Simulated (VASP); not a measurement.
# Sc2Co (I4/mcm) in VASP: further runs, part 2 of 2

VASP 6.6.1. The steps go on from the part before.

## Step 4: Single point, PBEsol

This run uses another cell than the first one, of 17.85 Å³/atom.

INCAR

```
  PREC = Accurate
  ENCUT = 520
  EDIFF = 1E-7
  ISMEAR = 0
  SIGMA = 0.1
  LREAL = False
  LASPH = True
  NELM = 80
  ALGO = Fast
  ISIF = 2
  LWAVE = False
  LCHARG = True
  GGA = PS
  LELF = True
  LVHAR = True
  NBANDS = 40
```

KPOINTS

```
regular mesh
0
Gamma
  8 8 8
```

POSCAR

```
Sc2Co
1.0
   -3.1068153423      3.1068153423      2.7747039311
    3.1068153423     -3.1068153423      2.7747039311
    3.1068153423      3.1068153423     -2.7747039311
Sc Co
4 2
Direct
    0.6781720134      0.1781720134      0.8563440267
    0.1781720134      0.3218279866      0.5000000000
    0.3218279866      0.8218279866      0.1436559733
    0.8218279866      0.6781720134      0.5000000000
    0.2500000000      0.2500000000      0.0000000000
    0.7500000000      0.7500000000      0.0000000000
```

Command:

```console
$ cat potpaw_PBE.64/Sc_sv/POTCAR potpaw_PBE.64/Co/POTCAR > POTCAR
$ mpirun -np 1 vasp_std > vasp.out
```

Wall time 14 min (1 thread of Oxide Virtual Turin-like, shared host); peak memory 0.34 GiB.

It converged, with:

| Item | Value |
| --- | --- |
| Free energy | -43.4565 eV |
| Pressure | 0.1 GPa |
| Largest force | 0.014 eV/Å |
| Band gap on the k mesh | zero (bands 31 and 32 overlap by 0.66 eV) |

Forces on the atoms (eV/Å):
```
Sc  -0.010 -0.010  0.000
Sc   0.010 -0.010  0.000
Sc   0.010  0.010  0.000
Sc  -0.010  0.010  0.000
Co   0.000  0.000  0.000
Co   0.000  0.000  0.000
```

Stress tensor (GPa, compression positive):
```
0.04 0.00 0.00
0.00 0.04 0.00
0.00 0.00 0.14
```

Levels at points of the mesh, in eV from the Fermi level:
| k point | band 28 | band 29 | band 30 | band 31 | band 32 | band 33 | band 34 | band 35 |
| --- | --- | --- | --- | --- | --- | --- | --- | --- |
| (0.00, 0.00, 0.00) | -0.60 | -0.01 | -0.01 | 0.13 | 0.70 | 0.71 | 0.71 | 0.83 |
| (0.50, 0.00, 0.00) | -1.49 | -0.96 | -0.96 | -0.03 | -0.03 | 0.53 | 0.53 | 0.94 |
| (0.50, 0.50, 0.00) | -0.87 | -0.59 | -0.37 | -0.11 | 0.21 | 0.56 | 0.73 | 0.80 |
| (0.50, 0.50, 0.50) | -1.32 | -0.87 | -0.87 | 0.03 | 0.06 | 0.06 | 0.22 | 0.82 |

Caveat: the PAW data sets were made with another functional, which shifts forces and pressure a little; the run has no spin polarisation. Spin polarisation is off, so any magnetic state and its effect on volume and gap are missing.

## Step 5: Single point, PBEsol (18.39 Å³/atom)

This run uses another cell than the first one, of 18.39 Å³/atom.

INCAR

```
  PREC = Accurate
  ENCUT = 520
  EDIFF = 1E-7
  ISMEAR = 0
  SIGMA = 0.1
  LREAL = False
  LASPH = True
  NELM = 100
  ALGO = Fast
  ISIF = 2
  LWAVE = False
  LCHARG = False
  GGA = PS
  NBANDS = 40
```

KPOINTS

```
Automatic mesh
0
Gamma
  8 8 8
```

POSCAR

```
Sc2Co
1.0
   -3.1363712253      3.1363712253      2.8043346297
    3.1363712253     -3.1363712253      2.8043346297
    3.1363712253      3.1363712253     -2.8043346297
Sc Co
4 2
Direct
    0.6792378059      0.1792378059      0.8584756118
    0.1792378059      0.3207621941      0.5000000000
    0.3207621941      0.8207621941      0.1415243882
    0.8207621941      0.6792378059      0.5000000000
    0.2500000000      0.2500000000      0.0000000000
    0.7500000000      0.7500000000      0.0000000000
```

Potentials or basis: VASP PAW PBE potentials, release 64 (Sc_sv, Co).

Command:

```console
$ cat potpaw_PBE.64/Sc_sv/POTCAR potpaw_PBE.64/Co/POTCAR > POTCAR
$ mpirun -np 1 vasp_std > vasp.out
```

OUTCAR:

```text
PREC = Accurate
   ENCUT = 520
   EDIFF = 1E-7
   ISMEAR = 0
   LREAL = False
   LASPH = True
   NELM = 100
   ISIF = 2
   GGA = PS

 ion  position               nearest neighbor table
   1  0.679  0.179  0.858-   5 2.70   6 2.70   5 2.70   6 2.70   3 3.07   3 3.07   3 3.18   2 3.26
                             4 3.26   4 3.26   2 3.26
   2  0.179  0.321  0.500-   6 2.70   5 2.70   5 2.70   6 2.70   4 3.07   4 3.07   4 3.18   3 3.26
                             1 3.26   3 3.26   1 3.26
   3  0.321  0.821  0.142-   5 2.70   6 2.70   5 2.70   6 2.70   1 3.07   1 3.07   1 3.18   2 3.26
                             4 3.26   4 3.26   2 3.26
   4  0.821  0.679  0.500-   5 2.70   6 2.70   6 2.70   5 2.70   2 3.07   2 3.07   2 3.18   1 3.26
                             1 3.26   3 3.26   3 3.26
   5  0.250  0.250  0.000-   4 2.70   3 2.70   1 2.70   2 2.70   3 2.70   2 2.70   4 2.70   1 2.70
                             6 2.80   6 2.80
   6  0.750  0.750  0.000-   3 2.70   2 2.70   1 2.70   3 2.70   4 2.70   4 2.70   1 2.70   2 2.70
                             5 2.80   5 2.80

  LATTYP: Found a body centered tetragonal cell.
 ALAT       =     6.2727424506
 C/A-ratio  =     0.8941335155

  Lattice vectors:

 A1 = (  -3.1363712253,   3.1363712253,   2.8043346297)
 A2 = (   3.1363712253,  -3.1363712253,   2.8043346297)
 A3 = (   3.1363712253,   3.1363712253,  -2.8043346297)

Analysis of symmetry for initial positions (statically):
=====================================================================
 Subroutine PRICEL returns:
 Original cell was already a primitive cell.

 Routine SETGRP: Setting up the symmetry group for a
 body centered tetragonal supercell.

 Subroutine GETGRP returns: Found 16 space group operations
 (whereof  8 operations were pure point group operations)
 out of a pool of 16 trial point group operations.

The static configuration has the point symmetry C_4h.
 The point group associated with its full space group is D_4h.

Analysis of symmetry for dynamics (positions and initial velocities):
[... 144 lines left out ...]
   LORBIT       =      0    0 simple, 1 ext, 2 COOP (PROOUT), +10 PAW based schemes
   GGA     = PS    functional components
   LHFCALC =     F    Hartree Fock is set to
   AEXX    =    0.0000 exact exchange contribution
   IVDW    =     0    specifies the selected vdW correction
   LEPSILON=     F    determine dielectric tensor
   LRPA    =     F    only Hartree local field effects (RPA)
 non-spin polarized calculation
 RMM-DIIS sequential band-by-band and
 Gauss-broadening in eV      SIGMA  =   0.10
  energy-cutoff  :      520.00
  volume of cell :      110.34
 maximum number of plane-waves:      2999
   NGX = 19   NGY = 19   NGZ = 19

 number of electron      62.0000001 magnetization

 Free energy of the ion-electron system (eV)
  ---------------------------------------------------
  ext. energy  EPLUGINS =         0.00000000
  ---------------------------------------------------
  free energy    TOTEN  =       -43.43214588 eV

  energy without entropy =      -43.39501541  energy(sigma->0) =      -43.41358065

 E-fermi :   5.3609     XC(G=0): -11.0527

 val. band max:        5.3605515228   @ k =  -0.2500   0.5000   0.1250
 cond. band min:       5.3609138255   @ k =   0.2500   0.1250  -0.0000
 fundamental gap:      0.0003623027
 Fermi energy:         5.3608712940

 k-point     1 :       0.0000    0.0000    0.0000
  band No.  band energies     occupation
      1     -43.7284      2.00000
      2     -43.6735      2.00000
      3     -43.6440      2.00000
      4     -43.6440      2.00000
      5     -22.6552      2.00000
      6     -22.5740      2.00000
[... 1021 lines left out ...]
     39       7.2579      0.00000
     40       7.2579      0.00000

 [... further k-points ...]

------------------------ aborting loop because EDIFF is reached ----------------------------------------

  FORCE on cell =-STRESS in cart. coord.  units (eV):
  Direction    XX          YY          ZZ          XY          YZ          ZX
  --------------------------------------------------------------------------------------
  -------------------------------------------------------------------------------------
  Total       -1.7767842     -1.7767842     -1.6733140      0.0000000     -0.0000000      0.0000000
  in kB      -25.7988599    -25.7988599    -24.2964756      0.0000000     -0.0000000      0.0000000
  external PRESSURE =     -25.2980651 kB  Pullay stress =       0.0000000 kB

 VOLUME and BASIS-vectors are now :
 -----------------------------------------------------------------------------
  energy-cutoff  :      520.00
  volume of cell :      110.34
      direct lattice vectors                 reciprocal lattice vectors
    -3.136371225  3.136371225  2.804334630     0.000000000  0.159419904  0.178295413
     3.136371225 -3.136371225  2.804334630     0.159419904  0.000000000  0.178295413
     3.136371225  3.136371225 -2.804334630     0.159419904  0.159419904  0.000000000

 POSITION                                       TOTAL-FORCE (eV/Angst)
 -----------------------------------------------------------------------------------
      1.12431      4.26068      0.00000        -0.010507     -0.010507     -0.000000
      2.01206      1.12431      0.00000         0.010507     -0.010507     -0.000000
      2.01206     -1.12431      2.80433         0.010507      0.010507      0.000000
      1.12431      2.01206      2.80433        -0.010507      0.010507     -0.000000
      0.00000      0.00000      1.40217         0.000000      0.000000     -0.000000
      0.00000      0.00000      4.20650         0.000000      0.000000     -0.000000
 -----------------------------------------------------------------------------------
    total drift:                                0.000000     -0.000000      0.000000

  FREE ENERGIE OF THE ION-ELECTRON SYSTEM (eV)
  ---------------------------------------------------
  free  energy   TOTEN  =       -43.4321458824 eV

  energy  without entropy=      -43.3950154099  energy(sigma->0) =      -43.41358065
```

stdout:

```text
POSCAR found type information on POSCAR ScCo
 POSCAR found :  2 types and       6 ions
 scaLAPACK will be used
 -----------------------------------------------------------------------------
|                                                                             |
|                                                                             |
|     You enforced a specific xc type in the INCAR file but a different       |
|     I HOPE YOU KNOW WHAT YOU ARE DOING!                                     |
|                                                                             |
 -----------------------------------------------------------------------------

 LDA part: xc-table for (Slater+PW92), standard interpolation
 POSCAR, INCAR and KPOINTS ok, starting setup
 FFT: planning ... GRIDC
 FFT: planning ... GRID_SOFT
 FFT: planning ... GRID
 WAVECAR not read
 entering main loop
```

Wall time 13 min (1 thread of Oxide Virtual Turin-like, shared host); peak memory 0.35 GiB.

What came out:

* Free energy: -43.4321 eV
* Pressure: -2.5 GPa
* Largest force: 0.015 eV/Å
* Band gap on the k mesh: zero (bands 31 and 32 overlap by 0.65 eV)

Forces in eV/Å, atoms in the order of the input:
```
Sc  -0.011 -0.011  0.000
Sc   0.011 -0.011  0.000
Sc   0.011  0.011  0.000
Sc  -0.011  0.011  0.000
Co   0.000  0.000  0.000
Co   0.000  0.000  0.000
```

Stress tensor (GPa, compression positive):
```
-2.58  0.00  0.00
 0.00 -2.58  0.00
 0.00  0.00 -2.43
```

Caveat: the PAW data sets were made with another functional, which shifts forces and pressure a little; the run has no spin polarisation. Spin polarisation is off, so any magnetic state and its effect on volume and gap are missing.

## Step 6: Single point, PBEsol (18.93 Å³/atom)

This run uses another cell than the first one, of 18.93 Å³/atom.

INCAR

```
SYSTEM = Sc2Co
ALGO     = Fast           ! electronic algorithm
EDIFF    = 1E-6           ! SCF threshold, eV
ENCUT    = 520            ! plane-wave cutoff, eV
GGA      = PS             ! functional
ISIF     = 2              ! what is computed and relaxed
ISMEAR   = 0              ! smearing method
LASPH    = .True.         ! aspherical terms in the spheres
LCHARG   = .True.         ! write CHGCAR
LELF     = .True.         ! ELF
LREAL    = .False.        ! projectors in reciprocal space
LVHAR    = .True.       
LWAVE    = .False.        ! write WAVECAR
NBANDS   = 40             ! bands
NELM     = 80             ! most SCF steps
PREC     = Accurate       ! precision mode
SIGMA    = 0.1            ! smearing width, eV
```

KPOINTS

```
k-points
0
Gamma
  8 8 8
  0 0 0
```

POSCAR

```
Sc2Co
1.0
   -3.1646168736      3.1646168736      2.8347262036
    3.1646168736     -3.1646168736      2.8347262036
    3.1646168736      3.1646168736     -2.8347262036
Sc Co
4 2
Direct
    0.6803399062      0.1803399062      0.8606798124
    0.1803399062      0.3196600938      0.5000000000
    0.3196600938      0.8196600938      0.1393201876
    0.8196600938      0.6803399062      0.5000000000
    0.2500000000      0.2500000000      0.0000000000
    0.7500000000      0.7500000000      0.0000000000
```

Potentials or basis: VASP PAW PBE potentials, release 64 (Sc_sv, Co).

Command:

```console
$ cat potpaw_PBE.64/Sc_sv/POTCAR potpaw_PBE.64/Co/POTCAR > POTCAR
$ mpirun -np 1 vasp_std > vasp.out
```

OUTCAR:

```text
SYSTEM = Sc2Co
   EDIFF = 1E-6
   ENCUT = 520
   GGA = PS
   ISIF = 2
   ISMEAR = 0
   LASPH = .True.
   LREAL = .False.
   NELM = 80
   PREC = Accurate

 ion  position               nearest neighbor table
   1  0.680  0.180  0.861-   5 2.72   6 2.72   5 2.72   6 2.72   3 3.10   3 3.10   3 3.23   2 3.29
                             4 3.29   4 3.29   2 3.29
   2  0.180  0.320  0.500-   6 2.72   5 2.72   5 2.72   6 2.72   4 3.10   4 3.10   4 3.23   3 3.29
[... 1251 lines left out ...]
  -------------------------------------------------------------------------------------
  Total       -3.4041100     -3.4041100     -3.3059711      0.0000000      0.0000000      0.0000000
  in kB      -48.0286937    -48.0286937    -46.6440489      0.0000000      0.0000000      0.0000000
  external PRESSURE =     -47.5671454 kB  Pullay stress =       0.0000000 kB

 VOLUME and BASIS-vectors are now :
 -----------------------------------------------------------------------------
  energy-cutoff  :      520.00
  volume of cell :      113.56
      direct lattice vectors                 reciprocal lattice vectors
    -3.164616874  3.164616874  2.834726204     0.000000000  0.157997009  0.176383878
     3.164616874 -3.164616874  2.834726204     0.157997009  0.000000000  0.176383878
     3.164616874  3.164616874 -2.834726204     0.157997009  0.157997009  0.000000000

 POSITION                                       TOTAL-FORCE (eV/Angst)
 -----------------------------------------------------------------------------------
      1.14141      4.30603     -0.00000        -0.010502     -0.010502      0.000000
      2.02320      1.14141      0.00000         0.010502     -0.010502     -0.000000
      2.02320     -1.14141      2.83473         0.010502      0.010502      0.000000
      1.14141      2.02320      2.83473        -0.010502      0.010502     -0.000000
      0.00000      0.00000      1.41736         0.000000     -0.000000     -0.000000
      0.00000      0.00000      4.25209         0.000000     -0.000000     -0.000000
 -----------------------------------------------------------------------------------
    total drift:                                0.000000     -0.000000      0.000000

  FREE ENERGIE OF THE ION-ELECTRON SYSTEM (eV)
  ---------------------------------------------------
  free  energy   TOTEN  =       -43.3592727682 eV

  energy  without entropy=      -43.3212470130  energy(sigma->0) =      -43.34025989
```

stdout:

```text
POSCAR found type information on POSCAR ScCo
 POSCAR found :  2 types and       6 ions
 scaLAPACK will be used
 -----------------------------------------------------------------------------
|                                                                             |
|                                                                             |
|     You enforced a specific xc type in the INCAR file but a different       |
|     I HOPE YOU KNOW WHAT YOU ARE DOING!                                     |
|                                                                             |
 -----------------------------------------------------------------------------

 LDA part: xc-table for (Slater+PW92), standard interpolation
 POSCAR, INCAR and KPOINTS ok, starting setup
 FFT: planning ... GRIDC
 FFT: planning ... GRID_SOFT
 FFT: planning ... GRID
 WAVECAR not read
 entering main loop
```

Wall time 11 min (1 thread of Oxide Virtual Turin-like, shared host); peak memory 0.34 GiB.

What came out:

* Free energy: -43.3593 eV
* Pressure: -4.8 GPa
* Largest force: 0.015 eV/Å
* Band gap on the k mesh: zero (bands 31 and 32 overlap by 0.65 eV)

Forces on the atoms (eV/Å):
```
Sc  -0.011 -0.011  0.000
Sc   0.011 -0.011  0.000
Sc   0.011  0.011  0.000
Sc  -0.011  0.011  0.000
Co   0.000  0.000  0.000
Co   0.000  0.000  0.000
```

Caveat: the cell stands under tension; the PAW data sets were made with another functional, which shifts forces and pressure a little; the run has no spin polarisation. Spin polarisation is off, so any magnetic state and its effect on volume and gap are missing.

## Step 7: Overview

| cell | further INCAR settings | gap on the mesh (eV) | pressure (GPa) | largest force (eV/Å) |
| --- | --- | --- | --- | --- |
| a = 5.091 Å, angles 106.5, 106.5, 115.6°, 6 atoms, atomic positions A | ALGO = Fast; EDIFF = 1e-06; NBANDS = 40 | none | 6.6 | 0.02 |
| a = 5.144 Å, angles 106.5, 106.5, 115.5°, 6 atoms, atomic positions B | ALGO = Fast; EDIFF = 1e-07; NBANDS = 40 | none | 3.1 | 0.02 |
| a = 5.196 Å, angles 106.6, 106.6, 115.5°, 6 atoms, atomic positions C | ALGO = Fast; EDIFF = 1e-07; NBANDS = 40 | none | 0.1 | 0.01 |
| a = 5.248 Å, angles 106.6, 106.6, 115.4°, 6 atoms, atomic positions D | ALGO = Fast; EDIFF = 1e-07; NBANDS = 40 | none | -2.5 | 0.01 |
| a = 5.298 Å, angles 106.6, 106.6, 115.3°, 6 atoms, atomic positions E | ALGO = Fast; EDIFF = 1e-06; NBANDS = 40 | none | -4.8 | 0.01 |

Alike in all rows: task single point; level PBEsol; potentials or basis VASP PAW PBE potentials, release 64 (Sc_sv, Co); no spin polarisation; k mesh 8 × 8 × 8; cutoff (eV) 520; smearing gaussian 0.1 eV.

Caveats: the PAW data sets were made with another functional, which shifts forces and pressure a little; the run has no spin polarisation; the cell stands under pressure (at least some runs); the cell stands under tension (at least some runs).

Total energies depend on the potentials used, so only differences within one code and one set of settings carry meaning.
